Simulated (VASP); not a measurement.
# MoRu under changes of volume

One of the cells (14.321 Å³/atom); the others are scaled copies at fixed shape and fractional positions:

```
Ru Mo
1.0
     2.74314    0.00000    0.00000
    -1.37157    2.37563    0.00000
     0.00000    0.00000    4.39513
Ru Mo
1 1
Cartesian
  0.0000 1.5838 2.1976
  1.3716 0.7919 4.3951
```

The cell comes from a database or a generator and needn't be the stable form of this composition.

| Property | Result |
| --- | --- |
| Program | VASP 6.6.1 |
| Functional | PBEsol |
| Potentials or basis | VASP PAW PBE potentials, release 64 (Ru_pv, Mo_sv) |
| Cutoff | 520 eV |
| k mesh | 10 × 10 × 6 |
| Occupations | fermi-dirac, width 0.05 eV |
| Spin | no spin polarisation |

| volume (Å³/atom) | energy over the lowest point (meV/atom) | pressure (GPa) |
| --- | --- | --- |
| 13.748 | 23.46 | 13.5 |
| 14.034 | 5.72 | 6.4 |
| 14.321 | 0.00 | 0.0 |
| 14.607 | ? | ? |
| 14.894 | 19.80 | -10.8 |

Q: What does the run at 14.607 Å³/atom give?

A: Energy over the lowest point 5.06 meV/atom; pressure -5.7 GPa.

Worked out: A Birch-Murnaghan fit of order 2 (a polynomial in V^(-2/3)) to the other rows has its minimum at 14.33 Å³/atom with B0 = V·E''(V) = 301 GPa at fixed shape and positions, which overstates the stiffness. It gives 4.98 meV/atom at 14.607 Å³/atom, against the run's 5.06, and -dE/dV = -5.6 GPa, against -5.7.

Energies are extrapolated to zero smearing.

Caveats: the PAW data sets were made with another functional, which shifts forces and pressure a little.

Timing: 5 timed runs behind this (PBEsol equation of state; inputs of 2 atoms) took 17 to 18 s of wall time each (median 18 s), on one MPI rank of Intel Xeon Platinum 8559C (Emerald Rapids). Launch command: `mpirun -np 1 vasp_std > vasp.out`. The hosts were shared, so the times are rough.
